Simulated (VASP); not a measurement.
# TiRh (P4/mmm) in VASP: single point with r2SCAN

Aim: the single point of TiRh with r2SCAN.

Everything below comes from runs of VASP 6.6.1. Logs are shortened: lines on timing, memory, paths and dates and some standing lists are left out, and cuts for length are marked.

## Step 1: The cell of the first run

Symmetry: P4/mmm, No. 123, tetragonal system. Conventional cell: a = 2.898 Å, b = 2.898 Å, c = 3.227 Å, α = 90.00°, β = 90.00°, γ = 90.00°. Within 3.4 Å of Ti (site symmetry 4/mmm) lie 8 Rh at 2.61 Å and 6 Ti at 2.90 to 3.23 Å. Within 3.4 Å of Rh (site symmetry 4/mmm) lie 8 Ti at 2.61 Å and 6 Rh at 2.90 to 3.23 Å.

## Step 2: Single point, r2SCAN

The input, POSCAR:

```
TiRh
1.0
    2.8984960452      0.0000000000      0.0000000000
    0.0000000000      2.8984960452      0.0000000000
    0.0000000000      0.0000000000      3.2265913962
Ti Rh
1 1
Direct
    0.5000000000      0.5000000000      0.5000000000
    0.0000000000      0.0000000000      0.0000000000
```

The input, INCAR.step1:

```
SYSTEM = TiRh
PREC = Accurate
ENCUT = 680
ISMEAR = -1
SIGMA = 0.05
LREAL = .False.
LASPH = .True.
NELM = 120
NBANDS = 22
GGA = PE
ALGO = Normal
EDIFF = 1E-5
LWAVE = .True.
LCHARG = .False.
GGA_COMPAT = .False.
```

The input, INCAR.step2:

```
SYSTEM = TiRh
PREC = Accurate
ENCUT = 680
EDIFF = 1E-6
ISMEAR = -1
SIGMA = 0.05
LREAL = .False.
LASPH = .True.
NELM = 120
ALGO = Normal
ISIF = 2
LWAVE = .False.
LCHARG = .True.
METAGGA = R2SCAN
LMIXTAU = .True.
LELF = .True.
LVHAR = .True.
NBANDS = 22
ISTART = 1
GGA_COMPAT = .False.
```

The input, KPOINTS:

```
regular mesh
0
Gamma
  7 7 6
  0 0 0
```

Potentials or basis: VASP PAW PBE potentials, release 64 (Ti_sv, Rh_sv_GW).

Started as:

```
$ cat potpaw_PBE.64/Ti_sv/POTCAR potpaw_PBE.64/Rh_sv_GW/POTCAR > POTCAR
$ cp INCAR.step1 INCAR
$ mpirun -np 1 vasp_std > vasp.out
$ cp INCAR.step2 INCAR
$ mpirun -np 1 vasp_std > vasp.out
```

OUTCAR:

```text
SYSTEM = TiRh
   PREC = Accurate
   ENCUT = 680
   EDIFF = 1E-6
   ISMEAR = -1
   LREAL = .False.
   LASPH = .True.
   NELM = 120
   ISIF = 2
   METAGGA = R2SCAN
   ISTART = 1

 ion  position               nearest neighbor table
   1  0.500  0.500  0.500-   2 2.61   2 2.61   2 2.61   2 2.61   2 2.61   2 2.61   2 2.61   2 2.61

   2  0.000  0.000  0.000-   1 2.61   1 2.61   1 2.61   1 2.61   1 2.61   1 2.61   1 2.61   1 2.61

  LATTYP: Found a simple tetragonal cell.
 ALAT       =     2.8984960452
 C/A-ratio  =     1.1131950315

  Lattice vectors:

 A1 = (   2.8984960452,   0.0000000000,   0.0000000000)
 A2 = (   0.0000000000,   2.8984960452,   0.0000000000)
 A3 = (   0.0000000000,   0.0000000000,   3.2265913962)

Analysis of symmetry for initial positions (statically):
=====================================================================
 Subroutine PRICEL returns:
 Original cell was already a primitive cell.

 Routine SETGRP: Setting up the symmetry group for a
 simple tetragonal supercell.

 Subroutine GETGRP returns: Found 16 space group operations
 (whereof 16 operations were pure point group operations)
 out of a pool of 16 trial point group operations.

The static configuration has the point symmetry D_4h.

Analysis of symmetry for dynamics (positions and initial velocities):
=====================================================================
 Subroutine PRICEL returns:
 Original cell was already a primitive cell.

 Routine SETGRP: Setting up the symmetry group for a
 simple tetragonal supercell.

 Subroutine GETGRP returns: Found 16 space group operations
 (whereof 16 operations were pure point group operations)
 out of a pool of 16 trial point group operations.

The dynamic configuration has the point symmetry D_4h.

 Subroutine INISYM returns: Found 16 space group operations
 (whereof 16 operations are pure point group operations),
 and found     1 'primitive' translations

----------------------------------------------------------------------------------------

                                     Primitive cell

  volume of cell :      27.1075

  direct lattice vectors                    reciprocal lattice vectors
     2.898496045  0.000000000  0.000000000     0.345006508  0.000000000  0.000000000
     0.000000000  2.898496045  0.000000000     0.000000000  0.345006508  0.000000000
     0.000000000  0.000000000  3.226591396     0.000000000  0.000000000  0.309924585

  length of vectors
     2.898496045  2.898496045  3.226591396     0.345006508  0.345006508  0.309924585

  position of ions in fractional coordinates (direct lattice)
     0.500000000  0.500000000  0.500000000
     0.000000000  0.000000000  0.000000000

  ion indices of the primitive-cell ions
   primitive index   ion index
                 1           1
                 2           2

----------------------------------------------------------------------------------------

 KPOINTS: regular mesh

Automatic generation of k-mesh.
 Grid dimensions read from file:
 generate k-points for:    7    7    6

 Generating k-lattice:

  Cartesian coordinates                     Fractional coordinates (reciprocal lattice)
     0.049286644  0.000000000  0.000000000     0.142857143  0.000000000  0.000000000
     0.000000000  0.049286644  0.000000000     0.000000000  0.142857143  0.000000000
     0.000000000  0.000000000  0.051654098     0.000000000  0.000000000  0.166666667

  Length of vectors
     0.049286644  0.049286644  0.051654098

  Shift w.r.t. Gamma in fractional coordinates (k-lattice)
     0.000000000  0.000000000  0.000000000

 Subroutine IBZKPT returns following result:
 ===========================================

 Found     40 irreducible k-points:

 Following reciprocal coordinates:
            Coordinates               Weight
  0.000000  0.000000  0.000000      1.000000
  0.142857  0.000000  0.000000      4.000000
  0.285714  0.000000  0.000000      4.000000
  0.428571  0.000000  0.000000      4.000000
  0.142857  0.142857  0.000000      4.000000
  0.285714  0.142857  0.000000      8.000000
[... 16 lines left out ...]
  0.285714  0.000000  0.333333      8.000000
  0.428571  0.000000  0.333333      8.000000
 [... further k-points ...]
   k-points           NKPTS =     40   k-points in BZ     NKDIM =     40   number of bands    NBANDS=     22
   number of dos      NEDOS =    301   number of ions     NIONS =      2
   total plane-waves  NPLWV =  21952
   dimension x,y,z NGX =    28 NGY =   28 NGZ =   28
   dimension x,y,z NGXF=    56 NGYF=   56 NGZF=   56
   ions per type =               1   1
   NGX,Y,Z   is equivalent  to a cutoff of  16.06, 16.06, 14.43 a.u.
   NGXF,Y,Z  is equivalent  to a cutoff of  32.12, 32.12, 28.85 a.u.
 SYSTEM =  TiRh
   PREC   = accura    normal or accurate (medium, high low for compatibility)
   ISTART =      1    job   : 0-new  1-cont  2-samecut
   ICHARG =      0    charge: 1-file 2-atom 10-const
   ISPIN  =      1    spin polarized calculation?
   LNONCOLLINEAR =      F non collinear calculations
   LSORBIT =      F    spin-orbit coupling
   LASPH  =      T    aspherical Exc in radial PAW
   ENCUT  =  680.0 eV  49.98 Ry    7.07 a.u.   6.16  6.16  6.86*2*pi/ulx,y,z
   NELM   =    120;   NELMIN=  2; NELMDL=  0     # of ELM steps
   EDIFF  = 0.1E-05   stopping-criterion for ELM
   LREAL  =      F    real-space projection
   EDIFFG = 0.1E-04   stopping-criterion for IOM
   NSW    =      0    number of steps for IOM
   IBRION =     -1    ionic relax: 0-MD 1-quasi-New 2-CG
   NFREE  =      0    steps in history (QN), initial steepest desc. (CG)
   ISIF   =      2    stress and relaxation
   ISYM   =      2    0-nonsym 1-usesym 2-fastsym
   POTIM  = 0.5000    time-step for ionic-motion
   TEBEG  =    0.0;   TEEND  =   0.0 temperature during run
   PSTRESS=    0.0 pullay stress
   NELECT =      29.0000    total number of electrons
   NUPDOWN=      -1.0000    fix difference up-down
   EMIN   =  10.00;   EMAX   =-10.00  energy-range for DOS
   EFERMI =   0.00;   METHOD = LEGACY
   ISMEAR =    -1;   SIGMA  =   0.05  broadening in eV -4-tet -1-fermi 0-gaus
   EFERMI_NEDOS =   21; number of points for ismear=-14 and -15
   IALGO  =     38    algorithm
   IMIX   =      4    mixing-type and parameters
     AMIX     =   0.40;   BMIX     =  1.00
     AMIX_MAG =   1.60;   BMIX_MAG =  1.00
  volume/ion in A,a.u.               =      13.55        91.47
  Fermi-wavevector in a.u.,A,eV,Ry     =   1.674343  3.164049 38.142894  2.803424
  Thomas-Fermi vector in A             =   2.759155
   LORBIT       =      0    0 simple, 1 ext, 2 COOP (PROOUT), +10 PAW based schemes
   METAGGA = R2SCAN    functional components
   LHFCALC =     F    Hartree Fock is set to
   AEXX    =    0.0000 exact exchange contribution
   IVDW    =     0    specifies the selected vdW correction
   LEPSILON=     F    determine dielectric tensor
   LRPA    =     F    only Hartree local field effects (RPA)
 non-spin polarized calculation
  energy-cutoff  :      680.00
  volume of cell :       27.11
 maximum number of plane-waves:      1108
 NGX is ok and might be reduce to    28
   NGX = 13   NGY = 13   NGZ = 13

 number of electron      28.9999996 magnetization

 Free energy of the ion-electron system (eV)
  ---------------------------------------------------
  ext. energy  EPLUGINS =         0.00000000
  ---------------------------------------------------
  free energy    TOTEN  =       -37.68680393 eV

  energy without entropy =      -37.66545800  energy(sigma->0) =      -37.67613097

 E-fermi :  11.7960     XC(G=0): -14.6129

 val. band max:       11.7726272072   @ k =   0.4286   0.2857   0.3333
 cond. band min:      11.8051735749   @ k =   0.4286   0.4286   0.3333
 fundamental gap:      0.0325463677
 Fermi energy:        11.7960219954

 k-point     1 :       0.0000    0.0000    0.0000
  band No.  band energies     occupation
      1     -69.7565      2.00000
      2     -48.0173      2.00000
      3     -36.8463      2.00000
      4     -36.7733      2.00000
      5     -36.7733      2.00000
      6     -23.1665      2.00000
[... 14 lines left out ...]
     21      22.7267      0.00000
     22      22.7267      0.00000

 k-point     2 :       0.1429    0.0000    0.0000
  band No.  band energies     occupation
      1     -69.7533      2.00000
      2     -48.0101      2.00000
      3     -36.8413      2.00000
      4     -36.8096      2.00000
      5     -36.7692      2.00000
      6     -23.1648      2.00000
[... 14 lines left out ...]
     21      21.0629      0.00000
     22      23.9028      0.00000

 k-point     3 :       0.2857    0.0000    0.0000
  band No.  band energies     occupation
      1     -69.7461      2.00000
      2     -47.9940      2.00000
      3     -36.8906      2.00000
      4     -36.8299      2.00000
      5     -36.7600      2.00000
      6     -23.2929      2.00000
[... 14 lines left out ...]
     21      23.7585      0.00000
     22      26.6418      0.00000

 k-point     4 :       0.4286    0.0000    0.0000
  band No.  band energies     occupation
      1     -69.7404      2.00000
      2     -47.9811      2.00000
      3     -36.9548      2.00000
      4     -36.8208      2.00000
      5     -36.7526      2.00000
      6     -23.4339      2.00000
[... 14 lines left out ...]
     21      26.9961      0.00000
     22      27.9987      0.00000

 k-point     5 :       0.1429    0.1429    0.0000
  band No.  band energies     occupation
      1     -69.7501      2.00000
      2     -48.0025      2.00000
      3     -36.8364      2.00000
      4     -36.8093      2.00000
      5     -36.8032      2.00000
      6     -23.1616      2.00000
[... 14 lines left out ...]
     21      21.7507      0.00000
     22      22.5140      0.00000

 k-point     6 :       0.2857    0.1429    0.0000
  band No.  band energies     occupation
      1     -69.7430      2.00000
      2     -47.9855      2.00000
      3     -36.8891      2.00000
      4     -36.8255      2.00000
      5     -36.7986      2.00000
      6     -23.2819      2.00000
[... 14 lines left out ...]
     21      24.1846      0.00000
     22      24.3861      0.00000

 k-point     7 :       0.4286    0.1429    0.0000
  band No.  band energies     occupation
      1     -69.7373      2.00000
      2     -47.9719      2.00000
      3     -36.9545      2.00000
      4     -36.8168      2.00000
      5     -36.7928      2.00000
      6     -23.4177      2.00000
[... 324 lines left out ...]
      6     -23.3592      2.00000
[... 14 lines left out ...]
     21      22.3736      0.00000
     22      24.0211      0.00000

 k-point    21 :       0.0000    0.0000    0.3333
  band No.  band energies     occupation
      1     -69.7534      2.00000
      2     -48.0146      2.00000
      3     -36.8793      2.00000
      4     -36.7669      2.00000
      5     -36.7669      2.00000
      6     -23.3046      2.00000
[... 14 lines left out ...]
     21      26.9107      0.00000
     22      26.9107      0.00000

 k-point    22 :       0.1429    0.0000    0.3333
  band No.  band energies     occupation
      1     -69.7502      2.00000
      2     -48.0055      2.00000
      3     -36.8792      2.00000
      4     -36.8067      2.00000
      5     -36.7632      2.00000
      6     -23.2918      2.00000
[... 14 lines left out ...]
     21      24.5951      0.00000
     22      27.3870      0.00000

 k-point    23 :       0.2857    0.0000    0.3333
  band No.  band energies     occupation
      1     -69.7431      2.00000
      2     -47.9850      2.00000
      3     -36.8982      2.00000
      4     -36.8762      2.00000
      5     -36.7550      2.00000
      6     -23.2788      2.00000
[... 14 lines left out ...]
     21      22.0033      0.00000
     22      26.0405      0.00000

 k-point    24 :       0.4286    0.0000    0.3333
  band No.  band energies     occupation
      1     -69.7374      2.00000
      2     -47.9685      2.00000
      3     -36.9674      2.00000
      4     -36.8773      2.00000
      5     -36.7483      2.00000
      6     -23.3909      2.00000
[... 14 lines left out ...]
     21      21.7849      0.00000
     22      23.8827      0.00000

 [... further k-points ...]

------------------------ aborting loop because EDIFF is reached ----------------------------------------

  FORCE on cell =-STRESS in cart. coord.  units (eV):
  Direction    XX          YY          ZZ          XY          YZ          ZX
  --------------------------------------------------------------------------------------
  -------------------------------------------------------------------------------------
  Total        3.5153432      3.5153432      3.5335580      0.0000000      0.0000000     -0.0000000
  in kB      207.7729068    207.7729068    208.8494864      0.0000000      0.0000000     -0.0000000
  external PRESSURE =     208.1317667 kB  Pullay stress =       0.0000000 kB

 VOLUME and BASIS-vectors are now :
 -----------------------------------------------------------------------------
  energy-cutoff  :      680.00
  volume of cell :       27.11
      direct lattice vectors                 reciprocal lattice vectors
     2.898496045  0.000000000  0.000000000     0.345006508  0.000000000  0.000000000
     0.000000000  2.898496045  0.000000000     0.000000000  0.345006508  0.000000000
     0.000000000  0.000000000  3.226591396     0.000000000  0.000000000  0.309924585

 POSITION                                       TOTAL-FORCE (eV/Angst)
 -----------------------------------------------------------------------------------
      1.44925      1.44925      1.61330         0.000000      0.000000      0.000000
      0.00000      0.00000      0.00000         0.000000      0.000000      0.000000
 -----------------------------------------------------------------------------------
    total drift:                               -0.000000      0.000000      0.000000

  FREE ENERGIE OF THE ION-ELECTRON SYSTEM (eV)
  ---------------------------------------------------
  free  energy   TOTEN  =       -37.6868039316 eV

  energy  without entropy=      -37.6654580048  energy(sigma->0) =      -37.67613097
```

Run time: 2.8 min. Hardware: 1 thread of Intel Xeon Platinum 8375C at 2.90GHz (Ice Lake), shared host; peak memory 0.21 GiB.

Results:

```yaml
Free_energy: -37.6868 eV
Pressure: 20.8 GPa
Band_gap_on_the_k_mesh: zero (an odd number of electrons rules out a gap without spin polarisation)
```

Caveat: the cell stands under pressure; the PAW data sets were made with another functional, which shifts forces and pressure a little.

The gap in the log of VASP goes by the Fermi energy; the results here count the filled bands.